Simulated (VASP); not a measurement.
**MgO in VASP: how settings move the PBE single point**

The PBE single point of MgO in the database structure, under -6.0 % equal strain in all directions is repeated with altered inputs. Which of them can be trusted?

The runs shown are made with VASP 6.6.1. PAW datasets, plane waves. Calculated at 0 K for a non-magnetic cell.

## Step 1: The system as given

The cell comes from an earlier relaxation with r2SCAN in another program, then strained, with the atoms relaxed again.

Space group P6_3/mmc (No. 194), hexagonal; conventional cell a = 3.277 Å, c = 3.936 Å, 9.15 Å³ an atom. Mg has 5 O at 1.89–1.97 Å; O has 5 Mg at 1.89–1.97 Å.

Coordinates:

```
CELL_PARAMETERS angstrom
3.27678 0.00000 0.00000
-1.63839 2.83777 0.00000
0.00000 0.00000 3.93629
ATOMIC_POSITIONS crystal
Mg 0.66667 0.33333 0.75000
Mg 0.33333 0.66667 0.25000
O 0.66667 0.33333 0.25000
O 0.33333 0.66667 0.75000
```

## Step 2: Reference

INCAR

```
ENCUT = 520.000000
SIGMA = 0.020000
EDIFF = 1.00e-07
GGA = PE
PREC = Accurate
IBRION = -1
ISIF = 2
ISMEAR = -1
NBANDS = 16
NELM = 120
NSW = 0
LASPH = .TRUE.
LCHARG = .FALSE.
LWAVE = .FALSE.
LREAL = .FALSE.
```

KPOINTS

```
KPOINTS created by Atomic Simulation Environment
0
Gamma
12 12 6
0 0 0
```

POSCAR

```
Mg O
 1.0000000000000000
     3.2767768802576680   -0.0000000000288675    0.0000000000000000
    -1.6383884401038340    2.8377720208510944    0.0000000000000000
     0.0000000000000000    0.0000000000000000    3.9362907704999999
 Mg  O
   2   2
Cartesian
  1.6383884401371669  0.9459240069311199  2.9522180778750009
  0.0000000000166666  1.8918480138911069  0.9840726926250002
  1.6383884401371669  0.9459240069311199  0.9840726926250002
  0.0000000000166666  1.8918480138911069  2.9522180778750009
```

A file KPOINTS_OPT adds named points for the levels; it doesn't enter the self-consistent loop.

Potentials: the recommended PBE PAW datasets, 16 valence electrons.

Started as:

```sh
> mpirun -np 1 vasp_std
```

The closing lines of the self-consistent loop in OSZICAR:

```text
DAV:  11    -0.227153644172E+02   -0.73964E-05   -0.16064E-05  2656   0.378E-02    0.130E-02
DAV:  12    -0.227153645674E+02   -0.15017E-06   -0.48113E-06  2472   0.175E-02    0.207E-03
DAV:  13    -0.227153644920E+02    0.75319E-07   -0.37069E-07  2816   0.485E-03
   1 F= -.22715364E+02 E0= -.22715364E+02  d E =-.212828E-10
```

It took 25 s on 1 MPI rank of Intel Xeon Platinum 8488C, shared host; peak memory 0.19 GiB.

Values of the reference: energy (σ→0) -22.7154 eV, pressure 41.95 GPa, gap on the mesh 4.41 eV.

## Step 3: Variant 1

Changes to INCAR since step 2:

```diff
@@ -15 +15,2 @@
 LREAL = .FALSE.
+NELMIN = 8
```

KPOINTS is that of step 2.

POSCAR is that of step 2.

Started as:

```sh
> mpirun -np 1 vasp_std
```

Printed to the terminal (iteration lines stand in OSZICAR):

```text
POSCAR found type information on POSCAR MgO
 POSCAR found :  2 types and       4 ions
 LDA part: xc-table for (Slater+PW92), standard interpolation
 POSCAR, INCAR and KPOINTS ok, starting setup
 FFT: planning ... GRIDC
 FFT: planning ... GRID_SOFT
 FFT: planning ... GRID
 WAVECAR not read
 entering main loop
```

OSZICAR:

```text
N       E                     dE             d eps       ncg     rms          rms(c)
DAV:   1     0.633825702572E+02    0.63383E+02   -0.78929E+03  2448   0.910E+02
DAV:   2    -0.237258824589E+02   -0.87108E+02   -0.80218E+02  3344   0.211E+02
DAV:   3    -0.270819013638E+02   -0.33560E+01   -0.33450E+01  2848   0.412E+01
DAV:   4    -0.270941540847E+02   -0.12253E-01   -0.12252E-01  2840   0.289E+00
DAV:   5    -0.270942098671E+02   -0.55782E-04   -0.55782E-04  2824   0.185E-01    0.118E+01
DAV:   6    -0.227787937446E+02    0.43154E+01   -0.98158E+00  2520   0.256E+01    0.316E+00
DAV:   7    -0.227340168330E+02    0.44777E-01   -0.17913E-01  2560   0.323E+00    0.211E+00
DAV:   8    -0.227170386652E+02    0.16978E-01   -0.67550E-02  2584   0.286E+00    0.448E-01
DAV:   9    -0.227148122119E+02    0.22265E-02   -0.41059E-03  2984   0.589E-01    0.118E-01
DAV:  10    -0.227153570208E+02   -0.54481E-03   -0.87788E-04  2432   0.200E-01    0.371E-02
DAV:  11    -0.227153644172E+02   -0.73964E-05   -0.16064E-05  2656   0.378E-02    0.130E-02
DAV:  12    -0.227153645674E+02   -0.15017E-06   -0.48113E-06  2472   0.175E-02    0.207E-03
DAV:  13    -0.227153644920E+02    0.75319E-07   -0.37069E-07  2816   0.485E-03
   1 F= -.22715364E+02 E0= -.22715364E+02  d E =-.212828E-10
```

Parts of OUTCAR:

```text
k-points           NKPTS =     76   k-points in BZ     NKDIM =     76   number of bands    NBANDS=     16

   NELECT =      16.0000    total number of electrons

   dimension x,y,z NGX =    24 NGY =   24 NGZ =   30
   dimension x,y,z NGXF=    48 NGYF=   48 NGZF=   60

  energy-cutoff  :      520.00
  volume of cell :       36.60
      direct lattice vectors                 reciprocal lattice vectors
     3.276776880 -0.000000000  0.000000000     0.305177934  0.176194563  0.000000000
    -1.638388440  2.837772021  0.000000000     0.000000000  0.352389125  0.000000000
     0.000000000  0.000000000  3.936290770     0.000000000  0.000000000  0.254046273

 k-points in reciprocal lattice and weights: KPOINTS created by Atomic Simulation Env
   0.00000000  0.00000000  0.00000000       0.001
   0.08333333  0.00000000  0.00000000       0.007
   0.16666667  0.00000000  0.00000000       0.007
   0.25000000  0.00000000  0.00000000       0.007
   0.33333333 -0.00000000  0.00000000       0.007
   0.41666667  0.00000000  0.00000000       0.007
   0.50000000  0.00000000  0.00000000       0.003
   0.08333333  0.08333333  0.00000000       0.007
[... 68 more k-points ...]

 E-fermi :   3.7169

 k-point     1 :       0.0000    0.0000    0.0000
  band No.  band energies     occupation
      1     -14.4977      2.00000
      2     -12.5737      2.00000
      3      -0.9945      2.00000
      4       1.2332      2.00000
      5       1.2332      2.00000
      6       2.2748      2.00000
      7       2.2748      2.00000
      8       3.3627      2.00000
      9       7.7735      0.00000
     10      14.4118      0.00000
     11      17.1264      0.00000
     12      17.2347      0.00000
     13      17.2347      0.00000
     14      20.0122      0.00000
     15      20.0122      0.00000
     16      21.1371      0.00000

 k-point     2 :       0.0833    0.0000    0.0000
  band No.  band energies     occupation
      1     -14.4496      2.00000
      2     -12.5794      2.00000
      3      -0.9314      2.00000
      4       1.1058      2.00000
      5       1.1659      2.00000
      6       2.0852      2.00000
      7       2.3252      2.00000
      8       3.2919      2.00000
      9       8.0970      0.00000
     10      14.6151      0.00000
     11      16.8269      0.00000
     12      16.9094      0.00000
     13      17.3853      0.00000
     14      19.5965      0.00000
     15      19.7067      0.00000
     16      20.8030      0.00000

 k-point     3 :       0.1667    0.0000    0.0000
  band No.  band energies     occupation
      1     -14.3118      2.00000
      2     -12.6010      2.00000
      3      -0.7465      2.00000
      4       0.7093      2.00000
      5       1.0086      2.00000
      6       1.7263      2.00000
      7       2.4358      2.00000
      8       3.0861      2.00000
      9       8.8714      0.00000
     10      15.1180      0.00000
     11      16.0802      0.00000
     12      16.2135      0.00000
     13      17.8165      0.00000
     14      18.8046      0.00000
     15      19.4562      0.00000
     16      20.0416      0.00000

[... the tables of k-points 4 to 76 left out ...]

  Total        9.3457203      9.3457203     10.0591531     -0.0000000      0.0000000      0.0000000
  in kB      409.0833621    409.0833621    440.3119329     -0.0000000      0.0000000      0.0000000
  external PRESSURE =     419.4928857 kB  Pullay stress =       0.0000000 kB

 POSITION                                       TOTAL-FORCE (eV/Angst)
 -----------------------------------------------------------------------------------
      1.63839      0.94592      2.95222        -0.000000      0.000000     -0.000000
      0.00000      1.89185      0.98407        -0.000000     -0.000000     -0.000000
      1.63839      0.94592      0.98407         0.000000     -0.000000      0.000000
      0.00000      1.89185      2.95222         0.000000     -0.000000      0.000000
 -----------------------------------------------------------------------------------
    total drift:                               -0.000000      0.000000     -0.000000

  FREE ENERGIE OF THE ION-ELECTRON SYSTEM (eV)
  ---------------------------------------------------
  free  energy   TOTEN  =       -22.7153644920 eV

  energy  without entropy=      -22.7153644920  energy(sigma->0) =      -22.71536449
```

It took 19 s on 1 MPI rank of Intel Xeon Platinum 8488C, shared host; peak memory 0.17 GiB.

Changed: NELMIN = 8. VASP runs to the end. Against the reference the energy moves by less than 0.1 meV/atom. 

## Step 4: Variant 2

Changes to INCAR since step 2:

```diff
@@ -9,3 +9,2 @@
 NBANDS = 16
-NELM = 120
 NSW = 0
@@ -15 +14,3 @@
 LREAL = .FALSE.
+LMAXMIX = 4
+NELM = 84
```

KPOINTS is that of step 2.

POSCAR is that of step 2.

Started as:

```sh
> mpirun -np 1 vasp_std
```

Printed to the terminal (iteration lines stand in OSZICAR):

```text
POSCAR found type information on POSCAR MgO
 POSCAR found :  2 types and       4 ions
 LDA part: xc-table for (Slater+PW92), standard interpolation
 POSCAR, INCAR and KPOINTS ok, starting setup
 FFT: planning ... GRIDC
 FFT: planning ... GRID_SOFT
 FFT: planning ... GRID
 WAVECAR not read
 entering main loop
```

OSZICAR:

```text
N       E                     dE             d eps       ncg     rms          rms(c)
DAV:   1     0.633825702572E+02    0.63383E+02   -0.78929E+03  2448   0.910E+02
DAV:   2    -0.237258824589E+02   -0.87108E+02   -0.80218E+02  3344   0.211E+02
DAV:   3    -0.270819013638E+02   -0.33560E+01   -0.33450E+01  2848   0.412E+01
DAV:   4    -0.270941540847E+02   -0.12253E-01   -0.12252E-01  2840   0.289E+00
DAV:   5    -0.270942098671E+02   -0.55782E-04   -0.55782E-04  2824   0.185E-01    0.118E+01
DAV:   6    -0.227793398579E+02    0.43149E+01   -0.98164E+00  2520   0.256E+01    0.316E+00
DAV:   7    -0.227343000468E+02    0.45040E-01   -0.17938E-01  2560   0.323E+00    0.211E+00
DAV:   8    -0.227170491967E+02    0.17251E-01   -0.67617E-02  2584   0.286E+00    0.449E-01
DAV:   9    -0.227148121715E+02    0.22370E-02   -0.41317E-03  2992   0.591E-01    0.118E-01
DAV:  10    -0.227153569901E+02   -0.54482E-03   -0.87584E-04  2432   0.200E-01    0.371E-02
DAV:  11    -0.227153643859E+02   -0.73957E-05   -0.16130E-05  2656   0.379E-02    0.129E-02
DAV:  12    -0.227153645670E+02   -0.18110E-06   -0.47843E-06  2472   0.174E-02    0.207E-03
DAV:  13    -0.227153644921E+02    0.74896E-07   -0.36866E-07  2816   0.484E-03
   1 F= -.22715364E+02 E0= -.22715364E+02  d E =-.212829E-10
```

Parts of OUTCAR:

```text
k-points           NKPTS =     76   k-points in BZ     NKDIM =     76   number of bands    NBANDS=     16

   NELECT =      16.0000    total number of electrons

   dimension x,y,z NGX =    24 NGY =   24 NGZ =   30
   dimension x,y,z NGXF=    48 NGYF=   48 NGZF=   60

  energy-cutoff  :      520.00
  volume of cell :       36.60
      direct lattice vectors                 reciprocal lattice vectors
     3.276776880 -0.000000000  0.000000000     0.305177934  0.176194563  0.000000000
    -1.638388440  2.837772021  0.000000000     0.000000000  0.352389125  0.000000000
     0.000000000  0.000000000  3.936290770     0.000000000  0.000000000  0.254046273

 k-points in reciprocal lattice and weights: KPOINTS created by Atomic Simulation Env
   0.00000000  0.00000000  0.00000000       0.001
   0.08333333  0.00000000  0.00000000       0.007
   0.16666667  0.00000000  0.00000000       0.007
   0.25000000  0.00000000  0.00000000       0.007
   0.33333333 -0.00000000  0.00000000       0.007
   0.41666667  0.00000000  0.00000000       0.007
   0.50000000  0.00000000  0.00000000       0.003
   0.08333333  0.08333333  0.00000000       0.007
[... 68 more k-points ...]

 E-fermi :   3.7169

 k-point     1 :       0.0000    0.0000    0.0000
  band No.  band energies     occupation
      1     -14.4977      2.00000
      2     -12.5737      2.00000
      3      -0.9945      2.00000
      4       1.2332      2.00000
      5       1.2333      2.00000
      6       2.2748      2.00000
      7       2.2748      2.00000
      8       3.3627      2.00000
      9       7.7735      0.00000
     10      14.4118      0.00000
     11      17.1264      0.00000
     12      17.2347      0.00000
     13      17.2347      0.00000
     14      20.0122      0.00000
     15      20.0122      0.00000
     16      21.1371      0.00000

 k-point     2 :       0.0833    0.0000    0.0000
  band No.  band energies     occupation
      1     -14.4496      2.00000
      2     -12.5794      2.00000
      3      -0.9314      2.00000
      4       1.1058      2.00000
      5       1.1659      2.00000
      6       2.0852      2.00000
      7       2.3252      2.00000
      8       3.2919      2.00000
      9       8.0970      0.00000
     10      14.6151      0.00000
     11      16.8269      0.00000
     12      16.9094      0.00000
     13      17.3853      0.00000
     14      19.5965      0.00000
     15      19.7067      0.00000
     16      20.8030      0.00000

 k-point     3 :       0.1667    0.0000    0.0000
  band No.  band energies     occupation
      1     -14.3118      2.00000
      2     -12.6010      2.00000
      3      -0.7465      2.00000
      4       0.7093      2.00000
      5       1.0086      2.00000
      6       1.7263      2.00000
      7       2.4358      2.00000
      8       3.0861      2.00000
      9       8.8714      0.00000
     10      15.1180      0.00000
     11      16.0802      0.00000
     12      16.2135      0.00000
     13      17.8165      0.00000
     14      18.8046      0.00000
     15      19.4562      0.00000
     16      20.0416      0.00000

[... the tables of k-points 4 to 76 left out ...]

  Total        9.3457151      9.3457151     10.0591476     -0.0000000     -0.0000000      0.0000000
  in kB      409.0831323    409.0831323    440.3116930     -0.0000000     -0.0000000      0.0000000
  external PRESSURE =     419.4926525 kB  Pullay stress =       0.0000000 kB

 POSITION                                       TOTAL-FORCE (eV/Angst)
 -----------------------------------------------------------------------------------
      1.63839      0.94592      2.95222        -0.000000     -0.000000      0.000000
      0.00000      1.89185      0.98407        -0.000000      0.000000     -0.000000
      1.63839      0.94592      0.98407         0.000000     -0.000000     -0.000000
      0.00000      1.89185      2.95222         0.000000     -0.000000      0.000000
 -----------------------------------------------------------------------------------
    total drift:                               -0.000000      0.000000     -0.000000

  FREE ENERGIE OF THE ION-ELECTRON SYSTEM (eV)
  ---------------------------------------------------
  free  energy   TOTEN  =       -22.7153644921 eV

  energy  without entropy=      -22.7153644920  energy(sigma->0) =      -22.71536449
```

It took 25 s on 1 MPI rank of Intel Xeon Platinum 8488C, shared host; peak memory 0.17 GiB.

Changed: LMAXMIX = 4, NELM = 84. The run ends normally. Against the reference the energy moves by less than 0.1 meV/atom.

## Step 5: Variant 3

Changes to INCAR since step 2:

```diff
@@ -9,3 +9,2 @@
 NBANDS = 16
-NELM = 120
 NSW = 0
@@ -15 +14,3 @@
 LREAL = .FALSE.
+ADDGRID = .TRUE.
+NELM = 76
```

KPOINTS is that of step 2.

POSCAR is that of step 2.

Started as:

```sh
> mpirun -np 1 vasp_std
```

Standard output, without the iteration lines:

```text
POSCAR found type information on POSCAR MgO
 POSCAR found :  2 types and       4 ions
 LDA part: xc-table for (Slater+PW92), standard interpolation
 POSCAR, INCAR and KPOINTS ok, starting setup
 FFT: planning ... GRIDC
 FFT: planning ... GRID_SOFT
 FFT: planning ... GRID
 WAVECAR not read
 entering main loop
```

OSZICAR:

```text
N       E                     dE             d eps       ncg     rms          rms(c)
DAV:   1     0.633825921059E+02    0.63383E+02   -0.78929E+03  2448   0.910E+02
DAV:   2    -0.237258574564E+02   -0.87108E+02   -0.80218E+02  3344   0.211E+02
DAV:   3    -0.270818764339E+02   -0.33560E+01   -0.33450E+01  2848   0.412E+01
DAV:   4    -0.270941291564E+02   -0.12253E-01   -0.12252E-01  2840   0.289E+00
DAV:   5    -0.270941849388E+02   -0.55782E-04   -0.55782E-04  2824   0.185E-01    0.118E+01
DAV:   6    -0.227787754345E+02    0.43154E+01   -0.98158E+00  2520   0.256E+01    0.316E+00
DAV:   7    -0.227339980342E+02    0.44777E-01   -0.17913E-01  2560   0.323E+00    0.211E+00
DAV:   8    -0.227170198668E+02    0.16978E-01   -0.67550E-02  2584   0.286E+00    0.448E-01
DAV:   9    -0.227147934315E+02    0.22264E-02   -0.41059E-03  2984   0.589E-01    0.118E-01
DAV:  10    -0.227153382400E+02   -0.54481E-03   -0.87788E-04  2432   0.200E-01    0.371E-02
DAV:  11    -0.227153456363E+02   -0.73962E-05   -0.16064E-05  2656   0.378E-02    0.130E-02
DAV:  12    -0.227153457864E+02   -0.15010E-06   -0.48113E-06  2472   0.175E-02    0.207E-03
DAV:  13    -0.227153457110E+02    0.75331E-07   -0.37068E-07  2816   0.485E-03
   1 F= -.22715346E+02 E0= -.22715346E+02  d E =-.212820E-10
```

From OUTCAR:

```text
k-points           NKPTS =     76   k-points in BZ     NKDIM =     76   number of bands    NBANDS=     16

   NELECT =      16.0000    total number of electrons

   dimension x,y,z NGX =    24 NGY =   24 NGZ =   30
   dimension x,y,z NGXF=    48 NGYF=   48 NGZF=   60

  energy-cutoff  :      520.00
  volume of cell :       36.60
      direct lattice vectors                 reciprocal lattice vectors
     3.276776880 -0.000000000  0.000000000     0.305177934  0.176194563  0.000000000
    -1.638388440  2.837772021  0.000000000     0.000000000  0.352389125  0.000000000
     0.000000000  0.000000000  3.936290770     0.000000000  0.000000000  0.254046273

 k-points in reciprocal lattice and weights: KPOINTS created by Atomic Simulation Env
   0.00000000  0.00000000  0.00000000       0.001
   0.08333333  0.00000000  0.00000000       0.007
   0.16666667  0.00000000  0.00000000       0.007
   0.25000000  0.00000000  0.00000000       0.007
   0.33333333 -0.00000000  0.00000000       0.007
   0.41666667  0.00000000  0.00000000       0.007
   0.50000000  0.00000000  0.00000000       0.003
   0.08333333  0.08333333  0.00000000       0.007
[... 68 more k-points ...]

 E-fermi :   3.7169

 k-point     1 :       0.0000    0.0000    0.0000
  band No.  band energies     occupation
      1     -14.4977      2.00000
      2     -12.5737      2.00000
      3      -0.9945      2.00000
      4       1.2333      2.00000
      5       1.2333      2.00000
      6       2.2748      2.00000
      7       2.2748      2.00000
      8       3.3627      2.00000
      9       7.7735      0.00000
     10      14.4118      0.00000
     11      17.1264      0.00000
     12      17.2347      0.00000
     13      17.2347      0.00000
     14      20.0122      0.00000
     15      20.0122      0.00000
     16      21.1371      0.00000

 k-point     2 :       0.0833    0.0000    0.0000
  band No.  band energies     occupation
      1     -14.4496      2.00000
      2     -12.5794      2.00000
      3      -0.9315      2.00000
      4       1.1058      2.00000
      5       1.1659      2.00000
      6       2.0852      2.00000
      7       2.3252      2.00000
      8       3.2919      2.00000
      9       8.0969      0.00000
     10      14.6151      0.00000
     11      16.8269      0.00000
     12      16.9094      0.00000
     13      17.3853      0.00000
     14      19.5965      0.00000
     15      19.7067      0.00000
     16      20.8030      0.00000

 k-point     3 :       0.1667    0.0000    0.0000
  band No.  band energies     occupation
      1     -14.3118      2.00000
      2     -12.6010      2.00000
      3      -0.7465      2.00000
      4       0.7093      2.00000
      5       1.0086      2.00000
      6       1.7263      2.00000
      7       2.4358      2.00000
      8       3.0861      2.00000
      9       8.8714      0.00000
     10      15.1180      0.00000
     11      16.0802      0.00000
     12      16.2135      0.00000
     13      17.8165      0.00000
     14      18.8046      0.00000
     15      19.4562      0.00000
     16      20.0416      0.00000

[... the tables of k-points 4 to 76 left out ...]

  Total        9.3459204      9.3459204     10.0596106      0.0000000     -0.0000000      0.0000000
  in kB      409.0921222    409.0921222    440.3319567      0.0000000     -0.0000000      0.0000000
  external PRESSURE =     419.5054004 kB  Pullay stress =       0.0000000 kB

 POSITION                                       TOTAL-FORCE (eV/Angst)
 -----------------------------------------------------------------------------------
      1.63839      0.94592      2.95222         0.000000     -0.000000      0.000000
      0.00000      1.89185      0.98407        -0.000000     -0.000000      0.000000
      1.63839      0.94592      0.98407        -0.000000      0.000000     -0.000000
      0.00000      1.89185      2.95222        -0.000000     -0.000000     -0.000000
 -----------------------------------------------------------------------------------
    total drift:                               -0.000000      0.000000     -0.000000

  FREE ENERGIE OF THE ION-ELECTRON SYSTEM (eV)
  ---------------------------------------------------
  free  energy   TOTEN  =       -22.7153457110 eV

  energy  without entropy=      -22.7153457110  energy(sigma->0) =      -22.71534571
```

Wall time 26 s (1 MPI rank of Intel Xeon Platinum 8488C, shared host); peak memory 0.23 GiB.

Changed: ADDGRID = .TRUE., NELM = 76. The run ends normally. Against the reference the energy moves by less than 0.1 meV/atom.

(Part 1 of 2 ends here.)
